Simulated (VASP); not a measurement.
# Ga2Pt (Fm-3m) in VASP: further runs

Runs on Ga2Pt. Level: PBEsol. Tasks: single point, relaxation of cell and atoms.

All numbers are computed with VASP 6.6.1; they aren't measurements. Logs are shortened: lines on timing, memory, paths and dates and some standing lists are left out, and cuts for length are marked.

## 1. The cell of the first run

It takes space group Fm-3m (No. 225, cubic). Conventional cell: a = 5.561 Å, b = 5.561 Å, c = 5.561 Å, α = 90.00°, β = 90.00°, γ = 90.00°. Within 3.2 Å of Ga (site symmetry -43m) lie 4 Pt at 2.41 Å and 6 Ga at 2.78 Å. Pt (site symmetry m-3m) has 8 Ga at 2.41 Å within 3.2 Å.

## 2. Single point, PBEsol

INCAR reads:

```
SYSTEM = Ga2Pt
PREC     = Accurate       ! precision mode
ENCUT    = 520            ! plane-wave cutoff, eV
EDIFF    = 1E-7           ! SCF threshold, eV
ISMEAR   = 0              ! smearing method
SIGMA    = 0.1            ! smearing width, eV
LREAL    = .False.        ! projectors in reciprocal space
LASPH    = .True.         ! aspherical terms in the spheres
NELM     = 100            ! most SCF steps
ALGO     = Normal         ! electronic algorithm
ISIF     = 2              ! what is computed and relaxed
LWAVE    = .False.        ! write WAVECAR
LCHARG   = .True.         ! write CHGCAR
GGA      = PS             ! functional
LELF     = .True.         ! ELF
LVHAR    = .True.       
NBANDS   = 25             ! bands
```

KPOINTS reads:

```
regular mesh
0
Gamma
  14 14 14
  0 0 0
```

POSCAR reads:

```
Ga2Pt
1.0
    0.0000000000      2.7804160478      2.7804160478
    2.7804160478      0.0000000000      2.7804160478
    2.7804160478      2.7804160478      0.0000000000
Ga Pt
2 1
Direct
    0.2500000000      0.2500000000      0.2500000000
    0.7500000000      0.7500000000      0.7500000000
    0.0000000000      0.0000000000      0.0000000000
```

Potentials or basis: VASP PAW PBE potentials, release 64 (Ga_d, Pt).

On the command line:

```sh
> cat potpaw_PBE.64/Ga_d/POTCAR potpaw_PBE.64/Pt/POTCAR > POTCAR
> mpirun -np 1 vasp_std > vasp.out
```

OUTCAR:

```text
SYSTEM = Ga2Pt
   PREC = Accurate
   ENCUT = 520
   EDIFF = 1E-7
   ISMEAR = 0
   LREAL = .False.
   LASPH = .True.
   NELM = 100
   ISIF = 2
   GGA = PS

 ion  position               nearest neighbor table
   1  0.250  0.250  0.250-   3 2.41   3 2.41   3 2.41   3 2.41   2 2.78   2 2.78   2 2.78   2 2.78
                             2 2.78   2 2.78
   2  0.750  0.750  0.750-   3 2.41   3 2.41   3 2.41   3 2.41   1 2.78   1 2.78   1 2.78   1 2.78
                             1 2.78   1 2.78
   3  0.000  0.000  0.000-   1 2.41   2 2.41   2 2.41   2 2.41   2 2.41   1 2.41   1 2.41   1 2.41

  LATTYP: Found a face centered cubic cell.
 ALAT       =     5.5608320956

  Lattice vectors:

 A1 = (   0.0000000000,   2.7804160478,   2.7804160478)
 A2 = (   2.7804160478,   0.0000000000,   2.7804160478)
 A3 = (   2.7804160478,   2.7804160478,   0.0000000000)

Analysis of symmetry for initial positions (statically):
=====================================================================
 Subroutine PRICEL returns:
 Original cell was already a primitive cell.

 Routine SETGRP: Setting up the symmetry group for a
 face centered cubic supercell.

 Subroutine GETGRP returns: Found 48 space group operations
 (whereof 48 operations were pure point group operations)
 out of a pool of 48 trial point group operations.

The static configuration has the point symmetry O_h .

Analysis of symmetry for dynamics (positions and initial velocities):
=====================================================================
 Subroutine PRICEL returns:
 Original cell was already a primitive cell.

 Routine SETGRP: Setting up the symmetry group for a
 face centered cubic supercell.

 Subroutine GETGRP returns: Found 48 space group operations
 (whereof 48 operations were pure point group operations)
 out of a pool of 48 trial point group operations.

The dynamic configuration has the point symmetry O_h .

 Subroutine INISYM returns: Found 48 space group operations
 (whereof 48 operations are pure point group operations),
 and found     1 'primitive' translations

----------------------------------------------------------------------------------------

                                     Primitive cell

  volume of cell :      42.9892

  direct lattice vectors                    reciprocal lattice vectors
     0.000000000  2.780416048  2.780416048    -0.179829202  0.179829202  0.179829202
     2.780416048  0.000000000  2.780416048     0.179829202 -0.179829202  0.179829202
     2.780416048  2.780416048  0.000000000     0.179829202  0.179829202 -0.179829202

  length of vectors
     3.932102084  3.932102084  3.932102084     0.311473315  0.311473315  0.311473315

  position of ions in fractional coordinates (direct lattice)
     0.250000000  0.250000000  0.250000000
     0.750000000  0.750000000  0.750000000
     0.000000000  0.000000000  0.000000000

  ion indices of the primitive-cell ions
   primitive index   ion index
                 1           1
                 2           2
                 3           3

----------------------------------------------------------------------------------------

 KPOINTS: regular mesh

Automatic generation of k-mesh.
 Grid dimensions read from file:
 generate k-points for:   14   14   14

 Generating k-lattice:

  Cartesian coordinates                     Fractional coordinates (reciprocal lattice)
    -0.012844943  0.012844943  0.012844943     0.071428571  0.000000000  0.000000000
     0.012844943 -0.012844943  0.012844943     0.000000000  0.071428571  0.000000000
     0.012844943  0.012844943 -0.012844943     0.000000000  0.000000000  0.071428571

  Length of vectors
     0.022248094  0.022248094  0.022248094

  Shift w.r.t. Gamma in fractional coordinates (k-lattice)
     0.000000000  0.000000000  0.000000000

 Subroutine IBZKPT returns following result:
 ===========================================

 Found    104 irreducible k-points:

 Following reciprocal coordinates:
            Coordinates               Weight
  0.000000  0.000000  0.000000      1.000000
  0.071429  0.000000  0.000000      8.000000
  0.142857  0.000000  0.000000      8.000000
  0.214286  0.000000  0.000000      8.000000
  0.285714  0.000000  0.000000      8.000000
  0.357143  0.000000  0.000000      8.000000
[... 16 lines left out ...]
  0.214286  0.142857  0.000000     24.000000
  0.285714  0.142857  0.000000     24.000000
 [... further k-points ...]
   k-points           NKPTS =    104   k-points in BZ     NKDIM =    104   number of bands    NBANDS=     25
   number of dos      NEDOS =    301   number of ions     NIONS =      3
   total plane-waves  NPLWV =  27000
   dimension x,y,z NGX =    30 NGY =   30 NGZ =   30
   dimension x,y,z NGXF=    60 NGYF=   60 NGZF=   60
   ions per type =               2   1
   NGX,Y,Z   is equivalent  to a cutoff of  12.68, 12.68, 12.68 a.u.
   NGXF,Y,Z  is equivalent  to a cutoff of  25.37, 25.37, 25.37 a.u.
 SYSTEM =  Ga2Pt
   PREC   = accura    normal or accurate (medium, high low for compatibility)
   ISTART =      0    job   : 0-new  1-cont  2-samecut
   ICHARG =      2    charge: 1-file 2-atom 10-const
   ISPIN  =      1    spin polarized calculation?
   LNONCOLLINEAR =      F non collinear calculations
   LSORBIT =      F    spin-orbit coupling
   LASPH  =      T    aspherical Exc in radial PAW
   ENCUT  =  520.0 eV  38.22 Ry    6.18 a.u.   7.31  7.31  7.31*2*pi/ulx,y,z
   NELM   =    100;   NELMIN=  2; NELMDL= -5     # of ELM steps
   EDIFF  = 0.1E-06   stopping-criterion for ELM
   LREAL  =      F    real-space projection
   EDIFFG = 0.1E-05   stopping-criterion for IOM
   NSW    =      0    number of steps for IOM
   IBRION =     -1    ionic relax: 0-MD 1-quasi-New 2-CG
   NFREE  =      0    steps in history (QN), initial steepest desc. (CG)
   ISIF   =      2    stress and relaxation
   ISYM   =      2    0-nonsym 1-usesym 2-fastsym
   POTIM  = 0.5000    time-step for ionic-motion
   TEBEG  =    0.0;   TEEND  =   0.0 temperature during run
   PSTRESS=    0.0 pullay stress
   NELECT =      36.0000    total number of electrons
   NUPDOWN=      -1.0000    fix difference up-down
   EMIN   =  10.00;   EMAX   =-10.00  energy-range for DOS
   EFERMI =   0.00;   METHOD = LEGACY
   ISMEAR =     0;   SIGMA  =   0.10  broadening in eV -4-tet -1-fermi 0-gaus
   EFERMI_NEDOS =   21; number of points for ismear=-14 and -15
   IALGO  =     38    algorithm
   IMIX   =      4    mixing-type and parameters
     AMIX     =   0.40;   BMIX     =  1.00
     AMIX_MAG =   1.60;   BMIX_MAG =  1.00
  volume/ion in A,a.u.               =      14.33        96.70
  Fermi-wavevector in a.u.,A,eV,Ry     =   1.543083  2.916004 32.396891  2.381104
  Thomas-Fermi vector in A             =   2.648796
   LORBIT       =      0    0 simple, 1 ext, 2 COOP (PROOUT), +10 PAW based schemes
   GGA     = PS    functional components
   LHFCALC =     F    Hartree Fock is set to
   AEXX    =    0.0000 exact exchange contribution
   IVDW    =     0    specifies the selected vdW correction
   LEPSILON=     F    determine dielectric tensor
   LRPA    =     F    only Hartree local field effects (RPA)
 non-spin polarized calculation
 Gauss-broadening in eV      SIGMA  =   0.10
  energy-cutoff  :      520.00
  volume of cell :       42.99
 maximum number of plane-waves:      1185
 NGX is ok and might be reduce to    30
   NGX = 15   NGY = 15   NGZ = 15

 number of electron      36.0000026 magnetization

 Free energy of the ion-electron system (eV)
  ---------------------------------------------------
  ext. energy  EPLUGINS =         0.00000000
  ---------------------------------------------------
  free energy    TOTEN  =       -14.46597819 eV

  energy without entropy =      -14.46080542  energy(sigma->0) =      -14.46339181

 E-fermi :   9.5729     XC(G=0): -12.8379

 val. band max:        9.5688532722   @ k =  -0.4286   0.2857   0.1429
 cond. band min:       9.6034545100   @ k =   0.2857   0.1429   0.0714
 fundamental gap:      0.0346012377
 Fermi energy:         9.5728859480

 k-point     1 :       0.0000    0.0000    0.0000
  band No.  band energies     occupation
      1      -5.8837      2.00000
      2      -5.8837      2.00000
      3      -5.6887      2.00000
      4      -5.6887      2.00000
      5      -5.6887      2.00000
      6      -5.4203      2.00000
[... 17 lines left out ...]
     24      16.0001      0.00000
     25      16.0001      0.00000

 k-point     2 :       0.0714    0.0000    0.0000
  band No.  band energies     occupation
      1      -5.8748      2.00000
      2      -5.8748      2.00000
      3      -5.6943      2.00000
      4      -5.6857      2.00000
      5      -5.6857      2.00000
      6      -5.4235      2.00000
[... 17 lines left out ...]
     24      16.4671      0.00000
     25      16.4677      0.00000

 k-point     3 :       0.1429    0.0000    0.0000
  band No.  band energies     occupation
      1      -5.8487      2.00000
      2      -5.8487      2.00000
      3      -5.7057      2.00000
      4      -5.6770      2.00000
      5      -5.6770      2.00000
      6      -5.4330      2.00000
[... 17 lines left out ...]
     24      17.3291      0.00000
     25      17.3536      0.00000

 k-point     4 :       0.2143    0.0000    0.0000
  band No.  band energies     occupation
      1      -5.8069      2.00000
      2      -5.8069      2.00000
      3      -5.7131      2.00000
      4      -5.6631      2.00000
      5      -5.6631      2.00000
      6      -5.4483      2.00000
[... 17 lines left out ...]
     24      18.0959      0.00000
     25      18.2661      0.00000

 k-point     5 :       0.2857    0.0000    0.0000
  band No.  band energies     occupation
      1      -5.7520      2.00000
      2      -5.7520      2.00000
      3      -5.7094      2.00000
      4      -5.6451      2.00000
      5      -5.6451      2.00000
      6      -5.4684      2.00000
[... 17 lines left out ...]
     24      18.6733      0.00000
     25      19.2758      0.00000

 k-point     6 :       0.3571    0.0000    0.0000
  band No.  band energies     occupation
      1      -5.6928      2.00000
      2      -5.6873      2.00000
      3      -5.6873      2.00000
      4      -5.6246      2.00000
      5      -5.6246      2.00000
      6      -5.4913      2.00000
[... 17 lines left out ...]
     24      19.5297      0.00000
     25      20.3113      0.00000
[... 393 lines left out ...]
 k-point    21 :      -0.0714    0.0714    0.0000
  band No.  band energies     occupation
      1      -5.8674      2.00000
      2      -5.8533      2.00000
      3      -5.7030      2.00000
      4      -5.6811      2.00000
      5      -5.6796      2.00000
      6      -5.4299      2.00000
[... 17 lines left out ...]
     24      16.3071      0.00000
     25      17.0798      0.00000

 k-point    22 :       0.1429    0.1429    0.0000
  band No.  band energies     occupation
      1      -5.8650      2.00000
      2      -5.8166      2.00000
      3      -5.7180      2.00000
      4      -5.6724      2.00000
      5      -5.6724      2.00000
      6      -5.4331      2.00000
[... 17 lines left out ...]
     24      16.6092      0.00000
     25      19.0804      0.00000

 k-point    23 :       0.2143    0.1429    0.0000
  band No.  band energies     occupation
      1      -5.8484      2.00000
      2      -5.7833      2.00000
      3      -5.7265      2.00000
      4      -5.6624      2.00000
      5      -5.6606      2.00000
      6      -5.4477      2.00000
[... 17 lines left out ...]
     24      16.8900      0.00000
     25      19.8423      0.00000

 k-point    24 :       0.2857    0.1429    0.0000
  band No.  band energies     occupation
      1      -5.8174      2.00000
      2      -5.7557      2.00000
      3      -5.7110      2.00000
      4      -5.6479      2.00000
      5      -5.6404      2.00000
      6      -5.4767      2.00000
[... 17 lines left out ...]
     24      17.0590      0.00000
     25      20.3709      0.00000

 [... further k-points ...]
[... 5 lines left out ...]
  --------------------------------------------------------------------------------------
  -------------------------------------------------------------------------------------
  Total       10.8332071     10.8332071     10.8332071      0.0000000      0.0000000      0.0000000
  in kB      403.7460391    403.7460391    403.7460391      0.0000000      0.0000000      0.0000000
  external PRESSURE =     403.7460391 kB  Pullay stress =       0.0000000 kB

 VOLUME and BASIS-vectors are now :
 -----------------------------------------------------------------------------
  energy-cutoff  :      520.00
  volume of cell :       42.99
      direct lattice vectors                 reciprocal lattice vectors
     0.000000000  2.780416048  2.780416048    -0.179829202  0.179829202  0.179829202
     2.780416048  0.000000000  2.780416048     0.179829202 -0.179829202  0.179829202
     2.780416048  2.780416048  0.000000000     0.179829202  0.179829202 -0.179829202

 POSITION                                       TOTAL-FORCE (eV/Angst)
 -----------------------------------------------------------------------------------
      1.39021      1.39021      1.39021        -0.000000      0.000000      0.000000
      4.17062      4.17062      4.17062         0.000000     -0.000000     -0.000000
      0.00000      0.00000      0.00000         0.000000      0.000000      0.000000
 -----------------------------------------------------------------------------------
    total drift:                               -0.000000     -0.000000      0.000000

  FREE ENERGIE OF THE ION-ELECTRON SYSTEM (eV)
  ---------------------------------------------------
  free  energy   TOTEN  =       -14.4659781929 eV

  energy  without entropy=      -14.4608054196  energy(sigma->0) =      -14.46339181
```

It took 59 s on 1 thread of Intel Xeon 6975P-C (Granite Rapids), shared host; peak memory 0.24 GiB.

Results:

* Free energy: -14.4660 eV
* Pressure: 40.4 GPa
* Band gap on the k mesh: zero (band 18 reaches 15.46 eV, above the bottom of band 19 at 7.06 eV)

Caveat: the PAW data sets were made with another functional, which shifts forces and pressure a little; spin-orbit coupling is left out, which moves the levels of the heavy elements.

(Continued in part 2 of 2.)
